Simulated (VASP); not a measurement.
# Ti4Pd11 (a cell with a defect) in VASP: single point with r2SCAN

Aim: the single point of Ti4Pd11 (a cell with a defect) with r2SCAN.

Everything below comes from runs of VASP 6.6.1. Logs are shortened: lines on timing, memory, paths and dates and some standing lists are left out, and cuts for length are marked.

## 1. The cell of the first run

The cell holds a defect, 15 atoms: a = 7.640 Å, b = 7.640 Å, c = 3.820 Å, α = 90.00°, β = 90.00°, γ = 90.00°.

## 2. Single point, r2SCAN

Input file POSCAR:

```
Ti4Pd11
1.0
    7.6400000000      0.0000000000      0.0000000000
    0.0000000000      7.6400000000      0.0000000000
    0.0000000000      0.0000000000      3.8200000000
Ti Pd
4 11
Direct
    0.0000000000      0.0074004822      0.0000000000
    0.0000000000      0.4925995178      0.0000000000
    0.5000000000     -0.0019577007      0.0000000000
    0.5000000000      0.5019577007      0.0000000000
    0.2416761450      0.0060879406      0.5000000000
    0.2311026257      0.2500000000      0.0000000000
    0.0000000000      0.7500000000      0.5000000000
    0.2416761450      0.4939120594      0.5000000000
    0.2501492936      0.7500000000      0.0000000000
    0.5000000000      0.2500000000      0.5000000000
    0.7583238550      0.0060879406      0.5000000000
    0.7688973743      0.2500000000      0.0000000000
    0.5000000000      0.7500000000      0.5000000000
    0.7583238550      0.4939120594      0.5000000000
    0.7498507064      0.7500000000      0.0000000000
```

Input file INCAR.step1:

```
SYSTEM = Ti4Pd11
  PREC = Accurate
  ENCUT = 440
  ISMEAR = 1
  SIGMA = 0.1
  LREAL = .FALSE.
  LASPH = .TRUE.
  NELM = 120
  NBANDS = 92
  GGA = PE
  ALGO = Normal
  EDIFF = 1E-5
  LWAVE = .TRUE.
  LCHARG = .FALSE.
  GGA_COMPAT = .FALSE.
```

Input file INCAR.step2:

```
SYSTEM = Ti4Pd11
  PREC = Accurate
  ENCUT = 440
  EDIFF = 1E-6
  ISMEAR = 1
  SIGMA = 0.1
  LREAL = .FALSE.
  LASPH = .TRUE.
  NELM = 120
  ALGO = Normal
  ISIF = 2
  LWAVE = .FALSE.
  LCHARG = .TRUE.
  METAGGA = R2SCAN
  LMIXTAU = .TRUE.
  LELF = .TRUE.
  LVHAR = .TRUE.
  NBANDS = 92
  ISTART = 1
  GGA_COMPAT = .FALSE.
```

Input file KPOINTS:

```
regular mesh
0
G
  2 2 3
  0 0 0
```

Potentials or basis: VASP PAW PBE potentials, release 64 (Ti_sv, Pd).

Command:

```
> cat potpaw_PBE.64/Ti_sv/POTCAR potpaw_PBE.64/Pd/POTCAR > POTCAR
> cp INCAR.step1 INCAR
> mpirun -np 1 vasp_std > vasp.out
> cp INCAR.step2 INCAR
> mpirun -np 1 vasp_std > vasp.out
```

OUTCAR:

```text
SYSTEM = Ti4Pd11
   PREC = Accurate
   ENCUT = 440
   EDIFF = 1E-6
   ISMEAR = 1
   LREAL = .FALSE.
   LASPH = .TRUE.
   NELM = 120
   ISIF = 2
   METAGGA = R2SCAN
   ISTART = 1

 ion  position               nearest neighbor table
   1  0.000  0.007  0.000-   6 2.56  12 2.56  11 2.66   5 2.66   5 2.66  11 2.66   7 2.74   7 2.74
                            15 2.74   9 2.74
   2  0.000  0.493  0.000-   6 2.56  12 2.56   8 2.66  14 2.66   8 2.66  14 2.66   7 2.74   7 2.74
                            15 2.74   9 2.74
   3  0.500  0.998  0.000-   9 2.69  15 2.69  13 2.69  13 2.69  10 2.71  10 2.71   5 2.75   5 2.75
                            11 2.75  11 2.75   6 2.82  12 2.82
   4  0.500  0.502  0.000-   9 2.69  15 2.69  13 2.69  13 2.69  10 2.71  10 2.71   8 2.75  14 2.75
                             8 2.75  14 2.75  12 2.82   6 2.82
   5  0.242  0.006  0.500-   1 2.66   1 2.66   6 2.67   6 2.67   7 2.69  10 2.71   9 2.74   9 2.74
                             3 2.75   3 2.75  13 2.78
   6  0.231  0.250  0.000-   1 2.56   2 2.56   5 2.67   8 2.67   5 2.67   8 2.67  10 2.81  10 2.81
                             3 2.82   4 2.82
   7  0.000  0.750  0.500-   5 2.69   8 2.69  11 2.69  14 2.69   9 2.70  15 2.70   9 2.70  15 2.70
                             1 2.74   2 2.74   1 2.74   2 2.74
   8  0.242  0.494  0.500-   2 2.66   2 2.66   6 2.67   6 2.67   7 2.69  10 2.71   9 2.74   9 2.74
                             4 2.75   4 2.75  13 2.78
   9  0.250  0.750  0.000-   3 2.69   4 2.69  13 2.70  13 2.70   7 2.70   7 2.70   5 2.74   8 2.74
                             8 2.74   5 2.74   1 2.74   2 2.74
  10  0.500  0.250  0.500-   3 2.71   4 2.71   3 2.71   4 2.71  11 2.71  14 2.71   5 2.71   8 2.71
                            12 2.81   6 2.81   6 2.81  12 2.81
  11  0.758  0.006  0.500-   1 2.66   1 2.66  12 2.67  12 2.67   7 2.69  10 2.71  15 2.74  15 2.74
                             3 2.75   3 2.75  13 2.78
  12  0.769  0.250  0.000-   1 2.56   2 2.56  11 2.67  14 2.67  11 2.67  14 2.67  10 2.81  10 2.81
                             3 2.82   4 2.82
  13  0.500  0.750  0.500-   3 2.69   4 2.69   3 2.69   4 2.69   9 2.70  15 2.70   9 2.70  15 2.70
                             5 2.78  11 2.78  14 2.78   8 2.78
  14  0.758  0.494  0.500-   2 2.66   2 2.66  12 2.67  12 2.67   7 2.69  10 2.71  15 2.74  15 2.74
                             4 2.75   4 2.75  13 2.78
  15  0.750  0.750  0.000-   3 2.69   4 2.69  13 2.70  13 2.70   7 2.70   7 2.70  11 2.74  11 2.74
                            14 2.74  14 2.74   1 2.74   2 2.74

  LATTYP: Found a simple tetragonal cell.
 ALAT       =     7.6400000000
 C/A-ratio  =     0.5000000000

  Lattice vectors:

 A1 = (   7.6400000000,   0.0000000000,   0.0000000000)
 A2 = (   0.0000000000,   7.6400000000,   0.0000000000)
 A3 = (   0.0000000000,   0.0000000000,   3.8200000000)

Analysis of symmetry for initial positions (statically):
=====================================================================
 Subroutine PRICEL returns:
 Original cell was already a primitive cell.

 Routine SETGRP: Setting up the symmetry group for a
 simple tetragonal supercell.

 Subroutine GETGRP returns: Found  8 space group operations
 (whereof  4 operations were pure point group operations)
 out of a pool of 16 trial point group operations.

The static configuration has the point symmetry C_2v.
 The point group associated with its full space group is D_2h.

Analysis of symmetry for dynamics (positions and initial velocities):
=====================================================================
 Subroutine PRICEL returns:
 Original cell was already a primitive cell.

 Routine SETGRP: Setting up the symmetry group for a
 simple tetragonal supercell.

 Subroutine GETGRP returns: Found  8 space group operations
 (whereof  4 operations were pure point group operations)
 out of a pool of 16 trial point group operations.

The dynamic configuration has the point symmetry C_2v.
 The point group associated with its full space group is D_2h.

 Subroutine INISYM returns: Found  8 space group operations
 (whereof  4 operations are pure point group operations),
 and found     1 'primitive' translations

----------------------------------------------------------------------------------------

                                     Primitive cell

  volume of cell :     222.9719

  direct lattice vectors                    reciprocal lattice vectors
     7.640000000  0.000000000  0.000000000     0.130890052  0.000000000  0.000000000
     0.000000000  7.640000000  0.000000000     0.000000000  0.130890052  0.000000000
[... 62 lines left out ...]
 ===========================================

 Found      8 irreducible k-points:

 Following reciprocal coordinates:
            Coordinates               Weight
  0.000000  0.000000  0.000000      1.000000
  0.500000  0.000000  0.000000      1.000000
  0.000000  0.500000  0.000000      1.000000
  0.500000  0.500000  0.000000      1.000000
  0.000000  0.000000  0.333333      2.000000
  0.500000  0.000000  0.333333      2.000000
  0.000000  0.500000  0.333333      2.000000
  0.500000  0.500000  0.333333      2.000000
   k-points           NKPTS =      8   k-points in BZ     NKDIM =      8   number of bands    NBANDS=     92
   number of dos      NEDOS =    301   number of ions     NIONS =     15
   total plane-waves  NPLWV =  81648
   dimension x,y,z NGX =    54 NGY =   54 NGZ =   28
   dimension x,y,z NGXF=   108 NGYF=  108 NGZF=   56
   ions per type =               4  11
   NGX,Y,Z   is equivalent  to a cutoff of  11.75, 11.75, 12.19 a.u.
   NGXF,Y,Z  is equivalent  to a cutoff of  23.50, 23.50, 24.37 a.u.
 SYSTEM =  Ti4Pd11
   PREC   = accura    normal or accurate (medium, high low for compatibility)
   ISTART =      1    job   : 0-new  1-cont  2-samecut
   ICHARG =      0    charge: 1-file 2-atom 10-const
   ISPIN  =      1    spin polarized calculation?
   LNONCOLLINEAR =      F non collinear calculations
   LSORBIT =      F    spin-orbit coupling
   LASPH  =      T    aspherical Exc in radial PAW
   ENCUT  =  440.0 eV  32.34 Ry    5.69 a.u.  13.07 13.07  6.53*2*pi/ulx,y,z
   NELM   =    120;   NELMIN=  2; NELMDL=  0     # of ELM steps
   EDIFF  = 0.1E-05   stopping-criterion for ELM
   LREAL  =      F    real-space projection
   EDIFFG = 0.1E-04   stopping-criterion for IOM
   NSW    =      0    number of steps for IOM
   IBRION =     -1    ionic relax: 0-MD 1-quasi-New 2-CG
   NFREE  =      0    steps in history (QN), initial steepest desc. (CG)
   ISIF   =      2    stress and relaxation
   ISYM   =      2    0-nonsym 1-usesym 2-fastsym
   POTIM  = 0.5000    time-step for ionic-motion
   TEBEG  =    0.0;   TEEND  =   0.0 temperature during run
   PSTRESS=    0.0 pullay stress
   NELECT =     158.0000    total number of electrons
   NUPDOWN=      -1.0000    fix difference up-down
   EMIN   =  10.00;   EMAX   =-10.00  energy-range for DOS
   EFERMI =   0.00;   METHOD = LEGACY
   ISMEAR =     1;   SIGMA  =   0.10  broadening in eV -4-tet -1-fermi 0-gaus
   EFERMI_NEDOS =   21; number of points for ismear=-14 and -15
   IALGO  =     38    algorithm
   IMIX   =      4    mixing-type and parameters
     AMIX     =   0.40;   BMIX     =  1.00
     AMIX_MAG =   1.60;   BMIX_MAG =  1.00
  volume/ion in A,a.u.               =      14.86       100.31
  Fermi-wavevector in a.u.,A,eV,Ry     =   1.459522  2.758096 28.983172  2.130203
  Thomas-Fermi vector in A             =   2.576079
   LORBIT       =      0    0 simple, 1 ext, 2 COOP (PROOUT), +10 PAW based schemes
   METAGGA = R2SCAN    functional components
   LHFCALC =     F    Hartree Fock is set to
   AEXX    =    0.0000 exact exchange contribution
   IVDW    =     0    specifies the selected vdW correction
   LEPSILON=     F    determine dielectric tensor
   LRPA    =     F    only Hartree local field effects (RPA)
 non-spin polarized calculation
 Methfessel and Paxton  Order N= 1 SIGMA  =   0.10
  energy-cutoff  :      440.00
  volume of cell :      222.97
 maximum number of plane-waves:      4708
 NGX is ok and might be reduce to    54
   NGX = 27   NGY = 27   NGZ = 13

 number of electron     157.9999954 magnetization

 Free energy of the ion-electron system (eV)
  ---------------------------------------------------
  ext. energy  EPLUGINS =         0.00000000
  ---------------------------------------------------
  free energy    TOTEN  =      -312.40704976 eV

  energy without entropy =     -312.41273822  energy(sigma->0) =     -312.40894592

 E-fermi :  10.6774     XC(G=0): -13.9032

 val. band max:       10.6504371459   @ k =   0.0000   0.0000   0.0000
 cond. band min:      10.6895965477   @ k =   0.0000   0.0000   0.0000
 fundamental gap:      0.0391594018
 Fermi energy:        10.6773863622

 k-point     1 :       0.0000    0.0000    0.0000
  band No.  band energies     occupation
      1     -49.8724      2.00000
      2     -49.8707      2.00000
      3     -49.8178      2.00000
      4     -49.8165      2.00000
      5     -25.0781      2.00000
      6     -25.0692      2.00000
[... 741 lines left out ...]
     90      11.5702     -0.00000
     91      11.5943     -0.00000
 [bands above 91 left out]

------------------------ aborting loop because EDIFF is reached ----------------------------------------

  FORCE on cell =-STRESS in cart. coord.  units (eV):
  Direction    XX          YY          ZZ          XY          YZ          ZX
  --------------------------------------------------------------------------------------
  -------------------------------------------------------------------------------------
  Total        6.3546299     10.0350746     12.5978962      0.0000000      0.0000000      0.0000000
  in kB       45.6615617     72.1076110     90.5229144      0.0000000      0.0000000      0.0000000
  external PRESSURE =      69.4306957 kB  Pullay stress =       0.0000000 kB

 VOLUME and BASIS-vectors are now :
 -----------------------------------------------------------------------------
  energy-cutoff  :      440.00
  volume of cell :      222.97
      direct lattice vectors                 reciprocal lattice vectors
     7.640000000  0.000000000  0.000000000     0.130890052  0.000000000  0.000000000
     0.000000000  7.640000000  0.000000000     0.000000000  0.130890052  0.000000000
     0.000000000  0.000000000  3.820000000     0.000000000  0.000000000  0.261780105

 POSITION                                       TOTAL-FORCE (eV/Angst)
 -----------------------------------------------------------------------------------
      0.00000      0.05654      0.00000         0.000000     -0.050391      0.000000
      0.00000      3.76346      0.00000         0.000000      0.050391      0.000000
      3.82000      7.62504      0.00000         0.000000      0.018106      0.000000
      3.82000      3.83496      0.00000         0.000000     -0.018106      0.000000
      1.84641      0.04651      1.91000        -0.001539      0.015063      0.000000
      1.76562      1.91000      0.00000         0.027472      0.000000      0.000000
      0.00000      5.73000      1.91000         0.000000      0.000000      0.000000
      1.84641      3.77349      1.91000        -0.001539     -0.015063      0.000000
      1.91114      5.73000      0.00000        -0.017395      0.000000      0.000000
      3.82000      1.91000      1.91000         0.000000      0.000000      0.000000
      5.79359      0.04651      1.91000         0.001539      0.015063      0.000000
      5.87438      1.91000      0.00000        -0.027472      0.000000      0.000000
      3.82000      5.73000      1.91000         0.000000      0.000000      0.000000
      5.79359      3.77349      1.91000         0.001539     -0.015063      0.000000
      5.72886      5.73000      0.00000         0.017395      0.000000      0.000000
 -----------------------------------------------------------------------------------
    total drift:                                0.000000     -0.000000     -0.000000

  FREE ENERGIE OF THE ION-ELECTRON SYSTEM (eV)
  ---------------------------------------------------
  free  energy   TOTEN  =      -312.4070497619 eV

  energy  without entropy=     -312.4127382248  energy(sigma->0) =     -312.40894592
```

Run time: 8.7 min. Hardware: 1 thread of AMD EPYC 9R45 (Zen 5), shared host; peak memory 0.32 GiB.

What came out:

```
Free energy            : -312.4070 eV
Pressure               : 6.9 GPa
Largest force          : 0.050 eV/Å
Band gap on the k mesh : zero (bands 79 and 80 overlap by 0.28 eV)
```

Forces in eV/Å, atoms in the order of the input:
```
Ti   0.000 -0.050  0.000
Ti   0.000  0.050  0.000
Ti   0.000  0.018  0.000
Ti   0.000 -0.018  0.000
Pd  -0.002  0.015  0.000
Pd   0.027  0.000  0.000
Pd   0.000  0.000  0.000
Pd  -0.002 -0.015  0.000
Pd  -0.017  0.000  0.000
Pd   0.000  0.000  0.000
Pd   0.002  0.015  0.000
Pd  -0.027  0.000  0.000
Pd   0.000  0.000  0.000
Pd   0.002 -0.015  0.000
Pd   0.017  0.000  0.000
```

Caveat: the k points lie up to 0.55 Å⁻¹ apart; the PAW data sets were made with another functional, which shifts forces and pressure a little.

The gap in the log of VASP goes by the Fermi energy; the results here count the filled bands.